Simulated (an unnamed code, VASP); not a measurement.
# FeHO2 in two plane-wave programs, part 2 of 2

Wanted: the spread between two codes on one cell, functional and k mesh. The cell is taken from a series of runs on this material, whose earlier steps may have relaxed, scaled, displaced or heated it; both programs get it as it stands.

VASP 6.6.1 and the unnamed code.

So far: Set-up; the unnamed code: single point, PBE0.

In doubt: where a d or f shell is part filled, a hybrid can land on a higher state (step 2), so the values of those runs are not to be relied on.

**3. VASP: single point, PBE0**

Level of this step: PBE0, spin-polarised from a ferromagnetic start; plane waves and PAW (Fe, O, H) (VASP).

The same cell, functional, mesh and smearing now go to VASP, with its own data sets.

Lines of VASP's logs that name or quote its potential files are left out.

The run reads the wave functions of an earlier VASP run, which isn't shown here.

File INCAR:

```
SYSTEM = FeHO2
PREC = Accurate
ENCUT = 520
EDIFF = 1E-06
NELM = 100
ISMEAR = -1
SIGMA = 0.02
LREAL = .FALSE.
ALGO = Normal
LHFCALC = .TRUE.
AEXX = 0.25
GGA = PE
LASPH = .TRUE.
NBANDS = 39
ISPIN = 2
MAGMOM = 4.07 4.07 0.12 0.12 0.29 0.29 0 0
LMAXMIX = 4
PRECFOCK = Fast
LORBIT = 11
LWAVE = .FALSE.
LCHARG = .FALSE.
KPAR = 4
NCORE = 2
ISIF = 2
```

File POSCAR:

```
FeHO2
1.0
    2.9940000000      0.0000000000      0.0000000000
    0.0000000000      4.4320000000      0.0000000000
    0.0000000000      0.0000000000      4.9370000000
Fe O H
2 4 2
Direct
    0.5000000000      0.2693895765      0.4952778438
    0.0000000000      0.7306104235      0.9952778438
    0.5000000000      0.0139015740      0.8552369697
    0.0000000000      0.9860984260      0.3552369697
    0.5000000000      0.4841021743      0.1414617348
    0.0000000000      0.5158978257      0.6414617348
    0.5000000000      0.2045613733      0.9810234517
    0.0000000000      0.7954386267      0.4810234517
```

File KPOINTS:

```
Automatic mesh
0
Gamma
5 3 3
0 0 0
```

The projector-augmented-wave data sets are Fe, O and H (PBE family, release 64).

Launch:

```sh
> mpirun -np 8 vasp_std
```

Numbers of over 12 decimals in the logs are rounded to 6 here.

Output:

```text
[banner, memory and clock lines left out]
running    8 mpi-ranks, on    1 nodes
 distrk:  each k-point on    2 cores,    4 groups
 distr:  one band on    2 cores,    1 groups

 POSCAR found type information on POSCAR FeO H
 POSCAR found :  3 types and       8 ions
 LDA part: xc-table for (Slater+PW92), standard interpolation
 found WAVECAR, reading the header
 POSCAR, INCAR and KPOINTS ok, starting setup
 FFT: planning ... GRIDC
 FFT: planning ... GRID_SOFT
 FFT: planning ... GRID
 reading WAVECAR
 the WAVECAR file was read successfully
 initial charge from wavefunction
 entering main loop
       N       E                     dE             d eps       ncg     rms          rms(c)
DAV:   1    -0.721491804638E+02   -0.72149E+02   -0.16559E+00  2664   0.187E+01    0.167E+01
DAV:   2    -0.746302439342E+02   -0.24811E+01   -0.24827E+00  2422   0.353E+01    0.182E+01
DAV:   3    -0.750446170465E+02   -0.41437E+00   -0.10885E+00  2827   0.117E+01    0.118E+01
DAV:   4    -0.750468101371E+02   -0.21931E-02   -0.11983E-01  2431   0.460E+00    0.616E+00
DAV:   5    -0.750410589551E+02    0.57512E-02   -0.49385E-02  2612   0.384E+00    0.322E+00
DAV:   6    -0.750407460922E+02    0.31286E-03   -0.74095E-03  2495   0.114E+00    0.213E+00
DAV:   7    -0.750400183693E+02    0.72772E-03   -0.11862E-03  2612   0.600E-01    0.127E+00
DAV:   8    -0.750400445963E+02   -0.26227E-04   -0.54623E-04  2459   0.273E-01    0.703E-01
DAV:   9    -0.750399533742E+02    0.91222E-04   -0.30611E-04  2521   0.331E-01    0.416E-01
DAV:  10    -0.750399507318E+02    0.26424E-05   -0.60645E-05  2241   0.559E-02    0.246E-01
DAV:  11    -0.750399465472E+02    0.41846E-05   -0.77470E-06  2487   0.354E-02    0.148E-01
DAV:  12    -0.750399455501E+02    0.99710E-06   -0.40516E-06  2312   0.267E-02
   1 F= -.75039946E+02 E0= -.75039946E+02  d E =-.196970E-12  mag=     9.9969
```

OUTCAR, selected parts (step 3):

```text
ion  position               nearest neighbor table
   1  0.500  0.269  0.495-   6 1.99   6 1.99   5 1.99   4 2.07   4 2.07   3 2.11
   2  0.000  0.731  0.995-   5 1.99   5 1.99   6 1.99   3 2.07   3 2.07   4 2.11
   3  0.500  0.014  0.855-   7 1.05   2 2.07   2 2.07   1 2.11
   4  0.000  0.986  0.355-   8 1.05   1 2.07   1 2.07   2 2.11
   5  0.500  0.484  0.141-   2 1.99   2 1.99   1 1.99
   6  0.000  0.516  0.641-   1 1.99   1 1.99   2 1.99
   7  0.500  0.205  0.981-   3 1.05
   8  0.000  0.795  0.481-   4 1.05

  LATTYP: Found a simple orthorhombic cell.
 ALAT       =     2.9940000000
 B/A-ratio  =     1.4802939212
 C/A-ratio  =     1.6489645959

 Subroutine GETGRP returns: Found  4 space group operations
 (whereof  2 operations were pure point group operations)

The static configuration has the point symmetry C_1h.
 The point group associated with its full space group is C_2v.

 Found     12 irreducible k-points:

   k-points           NKPTS =     12   k-points in BZ     NKDIM =     45   number of bands    NBANDS=     39

   dimension x,y,z NGX =    24 NGY =   36 NGZ =   40
   dimension x,y,z NGXF=    48 NGYF=   72 NGZF=   80

   ENCUT  =  520.0 eV  38.22 Ry    6.18 a.u.   5.57  8.24  9.18*2*pi/ulx,y,z

   NELECT =      42.0000    total number of electrons

 k-points in reciprocal lattice and weights: Automatic mesh
   0.00000000  0.00000000  0.00000000       0.022
   0.20000000  0.00000000  0.00000000       0.044
   0.40000000  0.00000000  0.00000000       0.044
   0.00000000  0.33333333  0.00000000       0.044
   0.20000000  0.33333333  0.00000000       0.089
   0.40000000  0.33333333  0.00000000       0.089
   0.00000000  0.00000000  0.33333333       0.044
   0.20000000  0.00000000  0.33333333       0.089
   0.40000000  0.00000000  0.33333333       0.089
   0.00000000  0.33333333  0.33333333       0.089
   0.20000000  0.33333333  0.33333333       0.178
   0.40000000  0.33333333  0.33333333       0.178

  exchange ACFDT corr.  =         0.00000000  see jH, gK, PRB 81, 115126

 average (electrostatic) potential at core
       1 -42.4654       2 -42.4654       3 -64.8543       4 -64.8543       5 -64.2496
       6 -64.2496       7 -30.1264       8 -30.1264

 E-fermi :   2.2892

 spin component 1
 k-point     1 :       0.0000    0.0000    0.0000
  band No.  band energies     occupation
    ...
     22       0.2620      1.00000
     23       0.3388      1.00000
     24       1.5239      1.00000
     25       1.5552      1.00000
     26       1.7934      1.00000
     27       8.7658      0.00000
     28      12.9415      0.00000
     29      14.2577      0.00000
     30      14.3478      0.00000
     31      16.2444      0.00000
    ...

 k-point     2 :       0.2000    0.0000    0.0000
  band No.  band energies     occupation
    ...
     22       0.0233      1.00000
     23       0.1422      1.00000
     24       0.9159      1.00000
     25       0.9464      1.00000
     26       1.4063      1.00000
     27      10.1798      0.00000
     28      14.2283      0.00000
     29      15.2022      0.00000
     30      15.2802      0.00000
     31      15.9265      0.00000
    ...

 k-point     3 :       0.4000    0.0000    0.0000
  band No.  band energies     occupation
    ...
     22      -0.5054      1.00000
     23      -0.1691      1.00000
     24       0.3501      1.00000
     25       0.4953      1.00000
     26       0.7592      1.00000
     27      12.7495      0.00000
     28      15.0225      0.00000
     29      15.3518      0.00000
     30      15.9756      0.00000
     31      16.3848      0.00000
    ...

 k-point     4 :       0.0000    0.3333    0.0000
  band No.  band energies     occupation
    ...
     22      -0.0275      1.00000
     23       0.4288      1.00000
     24       1.1334      1.00000
     25       1.4176      1.00000
     26       1.5175      1.00000
     27      10.4173      0.00000
     28      12.4615      0.00000
     29      12.9247      0.00000
     30      13.5225      0.00000
     31      16.8574      0.00000
    ...

 k-point     5 :       0.2000    0.3333    0.0000
  band No.  band energies     occupation
    ...
     22      -0.0606      1.00000
     23       0.0417      1.00000
     24       0.4747      1.00000
     25       1.0270      1.00000
     26       1.5484      1.00000
     27      11.5144      0.00000
     28      13.5340      0.00000
     29      14.0606      0.00000
     30      14.6068      0.00000
     31      16.4519      0.00000
    ...

 k-point     6 :       0.4000    0.3333    0.0000
  band No.  band energies     occupation
    ...
     22      -1.0713      1.00000
     23      -0.1141      1.00000
     24       0.0537      1.00000
     25       1.3041      1.00000
     26       1.4631      1.00000
     27      13.3884      0.00000
     28      14.8256      0.00000
     29      15.0577      0.00000
     30      15.5386      0.00000
     31      16.2259      0.00000
    ...

  Total        0.7691997     -1.0937167      0.5661934      0.0000000      0.0000000      0.0000000
  in kB       18.8120013    -26.7485818     13.8471607      0.0000000      0.0000000      0.0000000
  external PRESSURE =       1.9701934 kB  Pullay stress =       0.0000000 kB

  energy-cutoff  :      520.00
  volume of cell :       65.51
      direct lattice vectors                 reciprocal lattice vectors
     2.994000000  0.000000000  0.000000000     0.334001336  0.000000000  0.000000000
     0.000000000  4.432000000  0.000000000     0.000000000  0.225631769  0.000000000
     0.000000000  0.000000000  4.937000000     0.000000000  0.000000000  0.202552157

 POSITION                                       TOTAL-FORCE (eV/Angst)
 -----------------------------------------------------------------------------------
      1.49700      1.19393      2.44519         0.000000      0.138834     -0.030574
      0.00000      3.23807      4.91369         0.000000     -0.138834     -0.030574
      1.49700      0.06161      4.22230         0.000000      0.392778      0.357061
      0.00000      4.37039      1.75380         0.000000     -0.392778      0.357061
      1.49700      2.14554      0.69840         0.000000      0.139449      0.043672
      0.00000      2.28646      3.16690         0.000000     -0.139449      0.043672
      1.49700      0.90662      4.84331         0.000000     -0.487181     -0.370160
      0.00000      3.52538      2.37481         0.000000      0.487181     -0.370160
 -----------------------------------------------------------------------------------
    total drift:                                0.000001      0.000000      0.002635

  FREE ENERGIE OF THE ION-ELECTRON SYSTEM (eV)
  ---------------------------------------------------
  free  energy   TOTEN  =       -75.0399455501 eV

  energy  without entropy=      -75.0399455501  energy(sigma->0) =      -75.03994555

 total charge
# of ion       s       p       d       tot
------------------------------------------
    1        0.376   0.550   5.685   6.611
    2        0.376   0.550   5.685   6.611
    3        1.562   3.592   0.000   5.154
    4        1.562   3.592   0.000   5.154
    5        1.563   3.530   0.000   5.093
    6        1.563   3.530   0.000   5.093
    7        0.523   0.118   0.000   0.642
    8        0.523   0.118   0.000   0.642
--------------------------------------------------
tot          8.047  15.580  11.371  34.998

 magnetization (x)
# of ion       s       p       d       tot
------------------------------------------
    1        0.014   0.026   4.239   4.278
    2        0.014   0.026   4.239   4.278
    3        0.019   0.209   0.000   0.228
    4        0.019   0.209   0.000   0.228
    5        0.023   0.326   0.000   0.349
    6        0.023   0.326   0.000   0.349
    7       -0.001   0.004   0.000   0.003
    8       -0.001   0.004   0.000   0.003
--------------------------------------------------
tot          0.111   1.129   8.477   9.717

[... 6 further parts left out ...]
```

The magnetic state follows from one typed start and may not be the lowest.

**4. Side by side**

Known differences besides the potentials themselves: exact exchange at q = 0 is treated differently, which shows on coarse meshes; VASP keeps PBE cores, the unnamed code makes them for the functional; the data sets hold 58 valence electrons in the unnamed code (on its default PAW (the set named soft_2) files) and 42 in VASP; the cutoff is 420 eV in the unnamed code and 520 eV in VASP; VASP takes a coarser grid for exact exchange (PRECFOCK = Fast); site moments are counted in spheres of each program's own size. Total energies have different zeros and are not compared.

The two programs side by side:

```tsv
quantity	unnamed code	VASP	difference
gap on the k mesh (eV)	3.312	3.268	+0.044
total moment (μB)	10.00	10.00	0.00
moment on Fe1 (μB)	4.07	4.28	-0.21
moment on Fe2 (μB)	4.07	4.28	-0.21
moment on O6 (μB)	0.29	0.35	-0.06
moment on O5 (μB)	0.29	0.35	-0.06
moment on O4 (μB)	0.12	0.23	-0.11
moment on O3 (μB)	0.12	0.23	-0.11
```

A gap on the mesh is an upper bound, since the band edges may lie between its points. VASP's last cycles still show a density residual of 1e-02, so its state may not be settled.

**5. Outcome**

```yaml
difference_in_gap_on_the_k_mesh_single_point_pbe0: 0.044 eV
```

**Reading.** The difference in gap on the k mesh is 0.044 eV (single point, PBE0), within the 0.08 eV picked in this series as the mark of a large difference. The data sets hold unlike numbers of valence electrons (58 in the unnamed code and 42 in VASP), so part of the differences may come from the potentials. Such differences can come from data sets, numerical settings and the points named under the comparisons, not from the functional's error against experiment.

[Lines on the potential files, build, host, timing and source positions are cut from VASP's logs without a mark.]

[Logs are printed without paths, hosts, clocks, repeated set-up lines and the standing remarks that a program may print on its own settings, such as how far it seeks lower states.]

[Hosts, paths, dates, database ids (printed as entryN), source tags and the programs' standing remarks are cut or masked in the printed files.]

[VASP runs that did not converge can be left out without a line of their own.]
